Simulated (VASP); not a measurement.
A run of VASP 6.6.1:

The input INCAR:

```
SYSTEM = RuRh
PREC = Accurate
ENCUT = 600
EDIFF = 1E-6
ISMEAR = -1
SIGMA = 0.05
LREAL = .FALSE.
LASPH = .TRUE.
NELM = 100
ALGO = Fast
ISIF = 3
LWAVE = .FALSE.
LCHARG = .FALSE.
GGA = PS
IBRION = 2
NSW = 60
EDIFFG = -0.005
```

Contents of KPOINTS:

```
regular mesh
0
G
  10 10 6
  0 0 0
```

File POSCAR:

```
RuRh
1.0
    2.7094150211      0.0000000000      0.0000000000
   -1.3547075106      2.3464222377      0.0000000000
    0.0000000000      0.0000000000      4.2983681000
Rh Ru
1 1
Direct
    0.6666666667      0.3333333333      0.0000000000
    0.0000000000      0.0000000000      0.5000000000
```

Potentials or basis: VASP PAW PBE potentials, release 64 (Rh_pv, Ru_pv).

Command:

```sh
$ cat potpaw_PBE.64/Rh_pv/POTCAR potpaw_PBE.64/Ru_pv/POTCAR > POTCAR
$ mpirun -np 1 vasp_std > vasp.out
```

Hardware: 1 thread of Intel(R) Xeon(R) Platinum 8488C (Sapphire Rapids) (shared host).

Task: How long does it take, and how much memory?

Result: Wall time 91 s on 1 thread of Intel(R) Xeon(R) Platinum 8488C (Sapphire Rapids) (shared host), peak memory 0.18 GiB. Counts: scf iterations 49, k points 56, ion steps 5.
